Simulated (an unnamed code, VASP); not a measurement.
# InAs in two plane-wave programs, part 2 of 2

One calculation is typed for both programs; each brings its own data sets. How far apart do they land? The cell is taken from a series of runs on this material, whose earlier steps may have relaxed, scaled, displaced or heated it; both programs get it as it stands.

VASP 6.6.1 and the unnamed code.

So far: Starting point; VASP: zone-centre phonons, PBEsol.

## (2) VASP: zone-centre phonons, PBEsol (continued)

Level of this step: PBEsol; plane waves and PAW (As, In_d) (VASP).

Numbers of over 12 decimals in the logs are rounded to 6 here.

Parts of OUTCAR (step 2):

```text
ion  position               nearest neighbor table
   1  0.750  0.750  0.750-   2 2.58   2 2.58   2 2.58   2 2.58
   2  0.000  0.000  0.000-   1 2.58   1 2.58   1 2.58   1 2.58

  LATTYP: Found a trigonal (rhomboedric) cell.
 ALAT       =     4.2161348476
 COS(alpha) =     0.4998153693

 Subroutine GETGRP returns: Found  6 space group operations
 (whereof  6 operations were pure point group operations)

The static configuration has the point symmetry C_3v.

   k-points           NKPTS =   1728   k-points in BZ     NKDIM =   1728   number of bands    NBANDS=     15

   dimension x,y,z NGX =    32 NGY =   32 NGZ =   32
   dimension x,y,z NGXF=    64 NGYF=   64 NGZF=   64

   ENCUT  =  500.0 eV  36.75 Ry    6.06 a.u.   7.69  7.69  7.69*2*pi/ulx,y,z

   NELECT =      18.0000    total number of electrons

 k-points in reciprocal lattice and weights: Points of the shifted mesh
   0.04166667  0.04166667  0.04166667       0.001
   0.04166667  0.04166667  0.12500000       0.001
   0.04166667  0.04166667  0.20833333       0.001
   0.04166667  0.04166667  0.29166667       0.001
   0.04166667  0.04166667  0.37500000       0.001
   0.04166667  0.04166667  0.45833333       0.001
   0.04166667  0.04166667  0.54166667       0.001
   0.04166667  0.04166667  0.62500000       0.001
   0.04166667  0.04166667  0.70833333       0.001
[...]
0.95833333  0.95833333  0.87500000       0.001
   0.95833333  0.95833333  0.95833333       0.001

 average (electrostatic) potential at core
       1 -49.1106       2 -96.0593

  Total        1.3544450      1.3544450      1.3544450      0.0005834      0.0005834      0.0005834
  in kB       40.9376794     40.9376794     40.9376794      0.0176338      0.0176338      0.0176338
  external PRESSURE =      40.9376794 kB  Pullay stress =       0.0000000 kB

  energy-cutoff  :      500.00
  volume of cell :       53.01
      direct lattice vectors                 reciprocal lattice vectors
    -0.000550406  2.981257516  2.981257516    -0.167668023  0.167698984  0.167698984
     2.981257516 -0.000550406  2.981257516     0.167698984 -0.167668023  0.167698984
     2.981257516  2.981257516 -0.000550406     0.167698984  0.167698984 -0.167668023

 POSITION                                       TOTAL-FORCE (eV/Angst)
 -----------------------------------------------------------------------------------
      4.47132      4.47132      4.47132        -0.000095     -0.000095     -0.000095
      0.00015      0.00015      0.00015         0.000095      0.000095      0.000095
 -----------------------------------------------------------------------------------
    total drift:                               -0.000009     -0.000009     -0.000009

 Eigenvectors and eigenvalues of the dynamical matrix
 ----------------------------------------------------

   1 f  =    6.829990 THz    42.914091 2PiTHz  227.823934 cm-1    28.246555 meV
             X         Y         Z           dx          dy          dz
      4.471322  4.471322  4.471322    -0.448900   -0.448900   -0.448900
      0.000151  0.000151  0.000151     0.363073    0.363073    0.363073

   2 f  =    6.829233 THz    42.909335 2PiTHz  227.798685 cm-1    28.243425 meV
             X         Y         Z           dx          dy          dz
      4.471322  4.471322  4.471322     0.532970   -0.565191    0.032221
      0.000151  0.000151  0.000151    -0.431067    0.457127   -0.026060

   3 f  =    6.829233 THz    42.909335 2PiTHz  227.798685 cm-1    28.243425 meV
             X         Y         Z           dx          dy          dz
      4.471322  4.471322  4.471322     0.344916    0.289108   -0.634024
      0.000151  0.000151  0.000151    -0.278969   -0.233831    0.512799

   4 f/i=    0.004199 THz     0.026380 2PiTHz    0.140049 cm-1     0.017364 meV
             X         Y         Z           dx          dy          dz
      4.471322  4.471322  4.471322    -0.156044   -0.345616    0.501661
      0.000151  0.000151  0.000151    -0.192933   -0.427319    0.620252

   5 f/i=    0.004199 THz     0.026380 2PiTHz    0.140049 cm-1     0.017364 meV
             X         Y         Z           dx          dy          dz
      4.471322  4.471322  4.471322     0.489175   -0.379726   -0.109449
      0.000151  0.000151  0.000151     0.604815   -0.469492   -0.135323

   6 f/i=    0.004214 THz     0.026479 2PiTHz    0.140574 cm-1     0.017429 meV
             X         Y         Z           dx          dy          dz
      4.471322  4.471322  4.471322     0.363073    0.363073    0.363073
      0.000151  0.000151  0.000151     0.448900    0.448900    0.448900

 ELASTIC MODULI CONTR FROM IONIC RELAXATION (kBar)
 Direction    XX          YY          ZZ          XY          YZ          ZX
 --------------------------------------------------------------------------------
 XX          -0.0003     -0.0000     -0.0000      0.0368      0.3254      0.0053
 YY          -0.0000     -0.0003     -0.0000      0.0053      0.0368      0.3254
 ZZ          -0.0000     -0.0000     -0.0003      0.3254      0.0053      0.0368
 XY           0.0368      0.0053      0.3254   -360.4445      0.6316      0.6316
 YZ           0.3254      0.0368      0.0053      0.6316   -360.4445      0.6316
 ZX           0.0053      0.3254      0.0368      0.6316      0.6316   -360.4445
 --------------------------------------------------------------------------------
```

## (3) the unnamed code: zone-centre phonons, PBEsol

The unnamed code runs on its PAW soft_1 files.

The same cell, functional, mesh and smearing now go to the unnamed code, which takes its cutoff from its data sets.

input.yaml

```yaml
crystal:
  lattice:
    - [-0.0005504063, 2.9812575157, 2.9812575157]
    - [2.9812575157, -0.0005504063, 2.9812575157]
    - [2.9812575157, 2.9812575157, -0.0005504063]
  atoms:
    - { symbol: As, position: [0.749974652, 0.749974652, 0.749974652] }
    - { symbol: In, position: [2.5348e-05, 2.5348e-05, 2.5348e-05] }
kpoints:
  mp_grid: { grid: [12, 12, 12], shift: [0.5, 0.5, 0.5] }
hamiltonian:
  xc: pbesol
  pseudopotentials: { kind: paw, paw: { folder: soft_1 }, xc_functional: pbe }
scf:
  occupations: { method: gaussian, width: 0.015 }
output:
  eigenvalues: true
phonons:
  method: dfpt
```

Run with:

```console
$ dft run input.yaml --threads 4 --pin off --max-ram 10240MiB --backend cpu --events-out ev --progress --plain --runs-dir out
```

The program printed:

```text
Engine: dft, x86_64-unknown-linux-gnu
Pseudopotentials: kind: paw
Pseudopotential: As, paw, valence charge 15, recommended cutoff 420 eV (normal), soft_1/As.paw
Pseudopotential: In, paw, valence charge 13, recommended cutoff 420 eV (normal), soft_1/In.paw
Functional definition: PBEsol
  exchange = pbesol_x
  correlation = pbesol_c
Crystal: 2 atoms, lattice volume = 53.009 Å³
Basis set: ecut = 420 eV, 1037 PW (Γ), exchange–correlation on 60×60×60 points (8 copies of the dense FFT grid, shifted against one another)
Bands: 18, of which v1, the nominal top of the filled ones, is band 14 counted from 1 (13 counted from 0)
Symmetry: 6 space group operations
k-points: 468 of 1728 (irreducible under 2 space group operations, time reversal used)
Non-local potential: As, projectors of the file, l = 0: 2, l = 1: 2, l = 2: 3, l = 3: 1
Non-local potential: In, projectors of the file, l = 0: 2, l = 1: 2, l = 2: 2, l = 3: 1
PAW form: soft (Blöchl's): semilocal exchange-correlation on the pseudo side does not see the compensation charge
PAW frozen core: As, regenerated for the run's functional, and the local potential with it (the file was generated under x = pbe(κ = 0.804, μ = 0.219515), c = pbe(β = 0.066725))
PAW frozen core: In, regenerated for the run's functional, and the local potential with it (the file was generated under x = pbe(κ = 0.804, μ = 0.219515), c = pbe(β = 0.066725))
PAW one-centre angular grid: As, 590 points (default); XC on 64 Gauss nodes
PAW one-centre angular grid: In, 590 points (default); XC on 64 Gauss nodes
Initial density: superposition of atomic densities (chi_scale 0.1, normalization cell, long waves kept (reshape's long-wave potential 0.00 eV rms))
Initial wavefunctions: pseudopotential atomic-orbital guess
Functional: x = pbesol(κ = 0.804, μ = 0.123457), c = pbesol(β = 0.046)
SCF iter   1: F=—  HF=-10338.953076 eV  |F-HF|=—  |Δ(HF+E_count)|=         —  Δρ=3.00e-2  dr2=3.84e-1  ethr=3.10e-3  ⟨swp⟩=6.0  Hψ=42687  notcnv=0
preconditioner: auto → none  [insulator: Δε(μ)=0.572 eV  Ē_g=14.865 eV  σ=0.015 eV  W_gap=1.00  n_scr=14 (ndim 8)  ℏωp=21.6 eV  f_vac=0.003  D(μ)=0.00/eV (n_scr^D=0)  ε∞_Penn≈3.1]
SCF iter   2: F=—  HF=-10338.870487 eV  |F-HF|=—  |Δ(HF+E_count)|=   8.26e-2  Δρ=1.37e-2  dr2=6.95e-2  ethr=1.37e-3  ⟨swp⟩=2.0  Hψ=14040  notcnv=0
SCF iter   3: F=—  HF=-10338.859585 eV  |F-HF|=—  |Δ(HF+E_count)|=   1.09e-2  Δρ=2.23e-3  dr2=5.83e-3  ethr=2.48e-4  ⟨swp⟩=3.0  Hψ=14845  notcnv=0
SCF iter   4: F=—  HF=-10338.857250 eV  |F-HF|=—  |Δ(HF+E_count)|=   2.33e-3  Δρ=6.66e-4  dr2=1.07e-4  ethr=2.08e-5  ⟨swp⟩=3.0  Hψ=18530  notcnv=0
SCF iter   5: F=—  HF=-10338.857284 eV  |F-HF|=—  |Δ(HF+E_count)|=   3.41e-5  Δρ=1.92e-4  dr2=6.85e-6  ethr=3.80e-7  ⟨swp⟩=3.0  Hψ=16750  notcnv=0
SCF iter   6: F=—  HF=-10338.857292 eV  |F-HF|=—  |Δ(HF+E_count)|=   7.85e-6  Δρ=1.54e-5  dr2=8.77e-8  ethr=2.45e-8  ⟨swp⟩=2.0  Hψ=9868  notcnv=0
SCF iter   7: F=—  HF=-10338.857293 eV  |F-HF|=—  |Δ(HF+E_count)|=   6.59e-7  Δρ=4.88e-6  dr2=1.09e-8  ethr=3.13e-10  ⟨swp⟩=2.4  Hψ=13623  notcnv=0
SCF iter   8: F=—  HF=-10338.857293 eV  |F-HF|=—  |Δ(HF+E_count)|=   6.98e-9  Δρ=8.38e-7  dr2=2.43e-10  ethr=3.90e-11  ⟨swp⟩=2.0  Hψ=14976  notcnv=0
SCF iter   9: F=-10338.857293 eV  HF=-10338.857293 eV  |F-HF|=1.82e-12  |Δ(HF+E_count)|=  4.75e-10  Δρ=9.50e-8  dr2=4.73e-12  ethr=1.00e-12  ⟨swp⟩=4.0  Hψ=40000  notcnv=0
SCF 1 converged in 9 iterations: F = -10338.857293 eV  dr2 = 4.73e-12
  greatest PAW one-centre occupation: 0.999 electrons in one spin orbital (limit 2), on the As atom at site 0 (counted from 0), in its partial waves of l = 2
DFPT response loops at Γ: preconditioner auto → none (the input reference at scf.mixing.eps_inf says where Resta's filter doesn't serve); β = 0.50; Broyden in place of MSR1
SCF converged after 9 iterations
Free energy (F): -10338.857293 eV
Harris-Foulkes:  -10338.857293 eV  (|F-HF|=1.82e-12)
Internal energy: -10338.857293 eV  (E = F + TS)
E sigma→0 (E₀):  -10338.857293 eV
Fermi energy:    8.331785 eV
--- Per-component energies (eV) ---
  E_band       = -307.204094
  E_kinetic    = 318.634431
  E_local      = -3422.388275  (includes V_loc(G=0)·N_el)
  E_nonlocal   = -63.398540
  E_hartree    = 1707.769930
  E_xc         = -212.290938
  E_vxc        = -164.209111  (∫ρ·V_xc dr)
  E_paw        = -6109.669224  (= ΣΔE_a)
  E_vpaw       = -391.382496  (= ΣTr[D̂ρ^β])
  E_aug_tail   = 0.000129  (compensation charges beyond the density's cutoff)
  E_ewald      = -2558.717139
  E_core_change = 1.202334  (= ΣΔE_core)
  E_smearing   = -0.000000  (= −TS)
  E_closure    = 0.000000  (closes the sum)
  Σ components = -10338.857293   (vs F -10338.857293, Δ=0.00e0)
--- Band table (eV; the first three rows and the last of 468) ---
  k-point 0: bands = [... 10 lower, -4.0502, 7.4788, 8.0772, 8.0772, 8.5860, 11.9903, 12.0253, 12.0253]
  k-point 1: bands = [... 10 lower, -3.9453, 6.5515, 7.7921, 8.0261, 9.2346, 11.9505, 12.1170, 12.4077]
  k-point 2: bands = [... 10 lower, -3.6949, 5.3072, 7.4734, 7.8112, 9.5634, 12.3129, 12.4092, 12.8749]
  k-point 467: bands = [... 10 lower, -2.4442, 2.0950, 6.8902, 7.0110, 9.2422, 12.6717, 12.8273, 14.9562]
--- Phonons (Γ-DFPT): 2 representative perturbations + reference, on 468 of 1728 k-points (Σ response iterations 6) ---
  k mesh reduced under 2 symmetry operations, with k and −k counted as one. Each operation leaves every solved perturbation unchanged. A smaller set is not used because it would not reduce the number of displacements times k-points to solve
  ASR residual: 4.506e-5 → 0.000e0 eV/Å²; symmetrization residual: 1.969e-5 eV/Å²
  ASR residual per site (eV/Å²): 3.39e-5 4.51e-5
  Γ frequencies (cm⁻¹): 0.00 0.00 0.00 227.21 227.21 227.25
  non-analytic LO–TO correction: not included (Born effective charges unavailable; polar crystals: no LO–TO splitting at Γ)
```

It took 27 s on 4 threads of Intel Xeon 6975P-C (Granite Rapids), shared host; peak memory 1.5 GiB.

## (4) Comparison

Known differences besides the potentials themselves: the data sets hold 28 valence electrons in the unnamed code (on its PAW soft_1 files) and 18 in VASP; the cutoff is 420 eV in the unnamed code and 500 eV in VASP; the unnamed code makes its cores anew for this functional, VASP keeps those of its PBE data sets. Total energies have different zeros and are not compared.

The two programs side by side:

```csv
quantity,unnamed code,VASP,difference
optical mode 1 to 3 (cm⁻¹),227.2,227.8,-0.26 %
```

Modes are paired by rising frequency, not by their patterns, so a pair may set unlike modes beside each other; they are those without the splitting of longitudinal modes.

## (5) Outcome

| Quantity | Value |
| --- | --- |
| r.m.s. difference of the optical zone-centre modes, each program's sorted by frequency (zone-centre phonons, PBEsol) | 0.58 cm⁻¹ |

What this shows: The r.m.s. difference of the optical zone-centre modes, each program's sorted by frequency is 0.58 cm⁻¹ (zone-centre phonons, PBEsol). The data sets hold unlike numbers of valence electrons (28 in the unnamed code and 18 in VASP), so part of the differences may come from the potentials. Such differences can come from data sets, numerical settings and the points named under the comparisons, not from the functional's error against experiment.

[Lines on the potential files, build, host, timing and source positions are cut from VASP's logs without a mark.]

[Logs are printed without paths, hosts, clocks, repeated set-up lines and the standing remarks that a program may print on its own settings, such as how far it seeks lower states.]

[Hosts, paths, dates, database ids (printed as entryN), source tags and the programs' standing remarks are cut or masked in the printed files.]

[VASP runs that did not converge can be left out without a line of their own.]
